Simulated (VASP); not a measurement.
## IrRu: equation of state with PBEsol

IrRu:

```
Ir Ru
1.0
     1.34068    0.77404    4.40127
    -1.34068    0.77404    4.40127
     0.00000   -1.54809    4.40127
Ir Ru
1 1
Cartesian
  0.0000 -1.5481 4.4013
  0.0000 0.0000 6.6019
```

The cell comes from a database or a generator and needn't be the stable form of this composition.

```yaml
Program: VASP 6.6.1
Task: equation of state
Functional: PBEsol
Potentials_or_basis: VASP PAW PBE potentials, release 64 (Ir, Ru_pv)
Cutoff: 520 eV
k_mesh: 10 × 10 × 10
Occupations: fermi-dirac, width 0.05 eV
Spin: no spin polarisation
Ladder: gaps
Further_INCAR_settings: ALGO = Fast; EDIFF = 1e-06
```

- Equilibrium volume: 13.70 Å³/atom
- Bulk modulus at fixed shape and positions: 369 GPa
- Pressure derivative of the bulk modulus: 5.0 (rough: it moves with the points fitted)

Energy against volume, from the lowest point:
```
volume (Å³/atom)  energy (meV/atom)
          13.154              27.67
          13.428               6.70
          13.702               0.00
          13.976               5.95
          14.250              23.11
```

All runs of the series together: 9 min on 1 thread of Intel(R) Xeon(R) Platinum 8488C (Sapphire Rapids) (shared host).

Caveat: the cell was scaled at fixed shape and fractional positions, which overstates the stiffness of a crystal with free parameters, most of all of layers and chains; the PAW data sets were made with another functional, which shifts forces and pressure a little. The run has no spin-orbit coupling, so splittings on Ir are missing.
